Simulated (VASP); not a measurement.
# CaZn2Ge2 (I4/mmm) in VASP: single point with r2SCAN

Aim: the single point of CaZn2Ge2 with r2SCAN.

All numbers are computed with VASP 6.6.1; they aren't measurements. Logs are shortened: lines on timing, memory, paths and dates and some standing lists are left out, and cuts for length are marked.

**1. The cell of the first run**

It takes space group I4/mmm (No. 139, tetragonal). The conventional cell has a = 4.272 Å, b = 4.272 Å, c = 10.715 Å, α = 90.00°, β = 90.00°, γ = 90.00°. Ca (site symmetry 4/mmm) has 10 Ge at 3.27 to 4.10 Å and 8 Zn at 3.43 Å and 4 Ca at 4.27 Å within 4.3 Å. Within 3.5 Å of Zn (site symmetry -4m2) lie 4 Ge at 2.57 Å and 4 Zn at 3.02 Å and 4 Ca at 3.43 Å. Ge (site symmetry 4mm) has 1 Ge at 2.51 Å and 4 Zn at 2.57 Å and 4 Ca at 3.27 Å within 3.3 Å.

**2. Single point, r2SCAN**

POSCAR reads:

```
CaZn2Ge2
1.0
   -2.1358419200      2.1358419200      5.3576256500
    2.1358419200     -2.1358419200      5.3576256500
    2.1358419200      2.1358419200     -5.3576256500
Ca Zn Ge
1 2 2
Direct
    0.0000000000      0.0000000000      0.0000000000
    0.7500000000      0.2500000000      0.5000000000
    0.2500000000      0.7500000000      0.5000000000
    0.3829325452      0.3829325452      0.0000000000
    0.6170674548      0.6170674548      0.0000000000
```

INCAR.step1 reads:

```
PREC = Accurate
ENCUT = 520
ISMEAR = -1
SIGMA = 0.1
LREAL = F
LASPH = T
NELM = 60
NBANDS = 39
GGA = PE
ALGO = Normal
EDIFF = 1E-4
LWAVE = T
LCHARG = F
```

INCAR.step2 reads:

```
PREC = Accurate
ENCUT = 520
EDIFF = 1E-6
ISMEAR = -1
SIGMA = 0.1
LREAL = F
LASPH = T
NELM = 60
ALGO = Normal
ISIF = 2
LWAVE = F
LCHARG = F
METAGGA = R2SCAN
LMIXTAU = T
NBANDS = 39
ISTART = 1
```

KPOINTS reads:

```
regular mesh
0
Gamma
  11 11 11
```

Potentials or basis: VASP PAW PBE potentials, release 64 (Ca_sv, Zn, Ge_d).

On the command line:

```bash
> cat potpaw_PBE.64/Ca_sv/POTCAR potpaw_PBE.64/Zn/POTCAR potpaw_PBE.64/Ge_d/POTCAR > POTCAR
> cp INCAR.step1 INCAR
> mpirun -np 1 vasp_std > vasp.out
> cp INCAR.step2 INCAR
> mpirun -np 1 vasp_std > vasp.out
```

OUTCAR:

```text
PREC = Accurate
   ENCUT = 520
   EDIFF = 1E-6
   ISMEAR = -1
   LREAL = F
   LASPH = T
   NELM = 60
   ISIF = 2
   METAGGA = R2SCAN
   ISTART = 1

 ion  position               nearest neighbor table
   1  0.000  0.000  0.000-
   2  0.750  0.250  0.500-   4 2.57   5 2.57   4 2.57   5 2.57   3 3.02   3 3.02   3 3.02   3 3.02

   3  0.250  0.750  0.500-   4 2.57   5 2.57   4 2.57   5 2.57   2 3.02   2 3.02   2 3.02   2 3.02

   4  0.383  0.383  0.000-   5 2.51   3 2.57   2 2.57   3 2.57   2 2.57
   5  0.617  0.617  0.000-   4 2.51   2 2.57   3 2.57   2 2.57   3 2.57

  LATTYP: Found a body centered tetragonal cell.
 ALAT       =     4.2716838400
 C/A-ratio  =     2.5084373520

  Lattice vectors:

 A1 = (  -2.1358419200,   2.1358419200,   5.3576256500)
 A2 = (   2.1358419200,  -2.1358419200,   5.3576256500)
 A3 = (   2.1358419200,   2.1358419200,  -5.3576256500)

Analysis of symmetry for initial positions (statically):
=====================================================================
 Subroutine PRICEL returns:
 Original cell was already a primitive cell.

 Routine SETGRP: Setting up the symmetry group for a
 body centered tetragonal supercell.

 Subroutine GETGRP returns: Found 16 space group operations
 (whereof 16 operations were pure point group operations)
 out of a pool of 16 trial point group operations.

The static configuration has the point symmetry D_4h.

Analysis of symmetry for dynamics (positions and initial velocities):
=====================================================================
 Subroutine PRICEL returns:
 Original cell was already a primitive cell.

 Routine SETGRP: Setting up the symmetry group for a
 body centered tetragonal supercell.

 Subroutine GETGRP returns: Found 16 space group operations
 (whereof 16 operations were pure point group operations)
 out of a pool of 16 trial point group operations.

The dynamic configuration has the point symmetry D_4h.

 Subroutine INISYM returns: Found 16 space group operations
 (whereof 16 operations are pure point group operations),
 and found     1 'primitive' translations

----------------------------------------------------------------------------------------

                                     Primitive cell

  volume of cell :      97.7621

  direct lattice vectors                    reciprocal lattice vectors
    -2.135841920  2.135841920  5.357625650     0.000000000  0.234099722  0.093324923
     2.135841920 -2.135841920  5.357625650     0.234099722  0.000000000  0.093324923
     2.135841920  2.135841920 -5.357625650     0.234099722  0.234099722  0.000000000

  length of vectors
     6.150430393  6.150430393  6.150430393     0.252016311  0.252016311  0.331067002

  position of ions in fractional coordinates (direct lattice)
     0.000000000  0.000000000  0.000000000
     0.750000000  0.250000000  0.500000000
     0.250000000  0.750000000  0.500000000
     0.382932545  0.382932545  0.000000000
     0.617067455  0.617067455  0.000000000

  ion indices of the primitive-cell ions
   primitive index   ion index
                 1           1
                 2           2
                 3           3
                 4           4
                 5           5

----------------------------------------------------------------------------------------

 KPOINTS: regular mesh

Automatic generation of k-mesh.
 Grid dimensions read from file:
 generate k-points for:   11   11   11

 Generating k-lattice:

  Cartesian coordinates                     Fractional coordinates (reciprocal lattice)
     0.000000000  0.021281793  0.008484084     0.090909091  0.000000000 -0.000000000
     0.021281793  0.000000000  0.008484084     0.000000000  0.090909091 -0.000000000
     0.021281793  0.021281793  0.000000000     0.000000000  0.000000000  0.090909091

  Length of vectors
     0.022910574  0.022910574  0.030097000

  Shift w.r.t. Gamma in fractional coordinates (k-lattice)
     0.000000000  0.000000000  0.000000000

 Subroutine IBZKPT returns following result:
 ===========================================

 Found    126 irreducible k-points:

 Following reciprocal coordinates:
            Coordinates               Weight
  0.000000  0.000000  0.000000      1.000000
  0.090909 -0.000000  0.000000      8.000000
  0.181818  0.000000  0.000000      8.000000
  0.272727  0.000000  0.000000      8.000000
  0.363636 -0.000000  0.000000      8.000000
  0.454545 -0.000000  0.000000      8.000000
[... 16 lines left out ...]
 -0.272727  0.181818  0.000000     16.000000
 -0.181818  0.181818  0.000000      4.000000
 [... further k-points ...]
   k-points           NKPTS =    126   k-points in BZ     NKDIM =    126   number of bands    NBANDS=     39
   number of dos      NEDOS =    301   number of ions     NIONS =      5
   total plane-waves  NPLWV = 110592
   dimension x,y,z NGX =    48 NGY =   48 NGZ =   48
   dimension x,y,z NGXF=    96 NGYF=   96 NGZF=   96
   ions per type =               1   2   2
   NGX,Y,Z   is equivalent  to a cutoff of  12.97, 12.97, 12.97 a.u.
   NGXF,Y,Z  is equivalent  to a cutoff of  25.95, 25.95, 25.95 a.u.
 SYSTEM =  unknown system
   PREC   = accura    normal or accurate (medium, high low for compatibility)
   ISTART =      1    job   : 0-new  1-cont  2-samecut
   ICHARG =      0    charge: 1-file 2-atom 10-const
   ISPIN  =      1    spin polarized calculation?
   LNONCOLLINEAR =      F non collinear calculations
   LSORBIT =      F    spin-orbit coupling
   LASPH  =      T    aspherical Exc in radial PAW
   ENCUT  =  520.0 eV  38.22 Ry    6.18 a.u.  11.44 11.44 11.44*2*pi/ulx,y,z
   NELM   =     60;   NELMIN=  2; NELMDL=  0     # of ELM steps
   EDIFF  = 0.1E-05   stopping-criterion for ELM
   LREAL  =      F    real-space projection
   EDIFFG = 0.1E-04   stopping-criterion for IOM
   NSW    =      0    number of steps for IOM
   IBRION =     -1    ionic relax: 0-MD 1-quasi-New 2-CG
   NFREE  =      0    steps in history (QN), initial steepest desc. (CG)
   ISIF   =      2    stress and relaxation
   ISYM   =      2    0-nonsym 1-usesym 2-fastsym
   POTIM  = 0.5000    time-step for ionic-motion
   TEBEG  =    0.0;   TEEND  =   0.0 temperature during run
   PSTRESS=    0.0 pullay stress
   NELECT =      62.0000    total number of electrons
   NUPDOWN=      -1.0000    fix difference up-down
   EMIN   =  10.00;   EMAX   =-10.00  energy-range for DOS
   EFERMI =   0.00;   METHOD = LEGACY
   ISMEAR =    -1;   SIGMA  =   0.10  broadening in eV -4-tet -1-fermi 0-gaus
   EFERMI_NEDOS =   21; number of points for ismear=-14 and -15
   IALGO  =     38    algorithm
   IMIX   =      4    mixing-type and parameters
     AMIX     =   0.40;   BMIX     =  1.00
     AMIX_MAG =   1.60;   BMIX_MAG =  1.00
  volume/ion in A,a.u.               =      19.55       131.95
  Fermi-wavevector in a.u.,A,eV,Ry     =   1.406529  2.657953 26.916711  1.978322
  Thomas-Fermi vector in A             =   2.528880
   LORBIT       =      0    0 simple, 1 ext, 2 COOP (PROOUT), +10 PAW based schemes
   METAGGA = R2SCAN    functional components
   LHFCALC =     F    Hartree Fock is set to
   AEXX    =    0.0000 exact exchange contribution
   IVDW    =     0    specifies the selected vdW correction
   LEPSILON=     F    determine dielectric tensor
   LRPA    =     F    only Hartree local field effects (RPA)
 non-spin polarized calculation
  energy-cutoff  :      520.00
  volume of cell :       97.76
 maximum number of plane-waves:      2654
 NGX is ok and might be reduce to    48
   NGX = 23   NGY = 23   NGZ = 23

 number of electron      62.0000014 magnetization

 Free energy of the ion-electron system (eV)
  ---------------------------------------------------
  ext. energy  EPLUGINS =         0.00000000
  ---------------------------------------------------
  free energy    TOTEN  =       -54.44423831 eV

  energy without entropy =      -54.40031112  energy(sigma->0) =      -54.42227472

 E-fermi :   4.8891     XC(G=0): -11.3952

 val. band max:        4.8361951363   @ k =   0.0000   0.0000   0.0000
 cond. band min:       4.8979819387   @ k =  -0.1818  -0.3636   0.1818
 fundamental gap:      0.0617868024
 Fermi energy:         4.8890909638

 k-point     1 :       0.0000    0.0000    0.0000
  band No.  band energies     occupation
      1     -38.8434      2.00000
      2     -20.6669      2.00000
      3     -20.5865      2.00000
      4     -20.5865      2.00000
      5     -20.5076      2.00000
      6     -20.5076      2.00000
[... 31 lines left out ...]
     38       9.0845      0.00000
     39       9.0845      0.00000

 k-point     2 :       0.0909   -0.0000    0.0000
  band No.  band energies     occupation
      1     -38.8433      2.00000
      2     -20.6669      2.00000
      3     -20.5867      2.00000
      4     -20.5866      2.00000
      5     -20.5076      2.00000
      6     -20.5075      2.00000
[... 31 lines left out ...]
     38       9.0368      0.00000
     39       9.1911      0.00000

 k-point     3 :       0.1818    0.0000    0.0000
  band No.  band energies     occupation
      1     -38.8430      2.00000
      2     -20.6669      2.00000
      3     -20.5871      2.00000
      4     -20.5867      2.00000
      5     -20.5075      2.00000
      6     -20.5072      2.00000
[... 31 lines left out ...]
     38       8.8609      0.00000
     39       9.6607      0.00000

 k-point     4 :       0.2727    0.0000    0.0000
  band No.  band energies     occupation
      1     -38.8426      2.00000
      2     -20.6669      2.00000
      3     -20.5876      2.00000
      4     -20.5868      2.00000
      5     -20.5074      2.00000
      6     -20.5067      2.00000
[... 31 lines left out ...]
     38       8.8082      0.00000
     39       9.2260      0.00000
[... 754 lines left out ...]
     38       9.0465      0.00000
     39       9.4193      0.00000

 k-point    23 :      -0.2727    0.1818    0.0000
  band No.  band energies     occupation
      1     -38.8422      2.00000
      2     -20.6666      2.00000
      3     -20.5877      2.00000
      4     -20.5871      2.00000
      5     -20.5084      2.00000
      6     -20.5063      2.00000
[... 31 lines left out ...]
     38       8.6014      0.00000
     39       9.4222      0.00000

 k-point    24 :      -0.1818    0.1818    0.0000
  band No.  band energies     occupation
      1     -38.8426      2.00000
      2     -20.6667      2.00000
      3     -20.5870      2.00000
      4     -20.5870      2.00000
      5     -20.5083      2.00000
      6     -20.5067      2.00000
[... 31 lines left out ...]
     38       9.0421      0.00000
     39       9.1126      0.00000

 [... further k-points ...]
[... 5 lines left out ...]
  --------------------------------------------------------------------------------------
  -------------------------------------------------------------------------------------
  Total       -0.6420520     -0.6420520     -0.7540357      0.0000000      0.0000000      0.0000000
  in kB      -10.5222888    -10.5222888    -12.3575379      0.0000000      0.0000000      0.0000000
  external PRESSURE =     -11.1340385 kB  Pullay stress =       0.0000000 kB

 VOLUME and BASIS-vectors are now :
 -----------------------------------------------------------------------------
  energy-cutoff  :      520.00
  volume of cell :       97.76
      direct lattice vectors                 reciprocal lattice vectors
    -2.135841920  2.135841920  5.357625650     0.000000000  0.234099722  0.093324923
     2.135841920 -2.135841920  5.357625650     0.234099722  0.000000000  0.093324923
     2.135841920  2.135841920 -5.357625650     0.234099722  0.234099722  0.000000000

 POSITION                                       TOTAL-FORCE (eV/Angst)
 -----------------------------------------------------------------------------------
      0.00000      0.00000      0.00000         0.000000      0.000000     -0.000000
      0.00000      2.13584      2.67881         0.000000      0.000000     -0.000000
      2.13584      0.00000      2.67881         0.000000      0.000000     -0.000000
      0.00000      0.00000      4.10322        -0.000000     -0.000000     -0.012103
      0.00000      0.00000      6.61203         0.000000      0.000000      0.012103
 -----------------------------------------------------------------------------------
    total drift:                                0.000000      0.000000     -0.000000

  FREE ENERGIE OF THE ION-ELECTRON SYSTEM (eV)
  ---------------------------------------------------
  free  energy   TOTEN  =       -54.4442383146 eV

  energy  without entropy=      -54.4003111195  energy(sigma->0) =      -54.42227472
```

Run time: 1.6 h. Hardware: 1 thread of Intel Xeon 8259CL, shared host; peak memory 0.67 GiB.

What came out:

```
Free energy            : -54.4442 eV
Pressure               : -1.1 GPa
Largest force          : 0.012 eV/Å
Band gap on the k mesh : zero (bands 31 and 32 overlap by 0.98 eV)
```

Forces in eV/Å, atoms in the order of the input:
```
Ca   0.000  0.000  0.000
Zn   0.000  0.000  0.000
Zn   0.000  0.000  0.000
Ge   0.000  0.000 -0.012
Ge   0.000  0.000  0.012
```

Caveat: the PAW data sets were made with another functional, which shifts forces and pressure a little.

The gap in the log of VASP goes by the Fermi energy; the results here count the filled bands.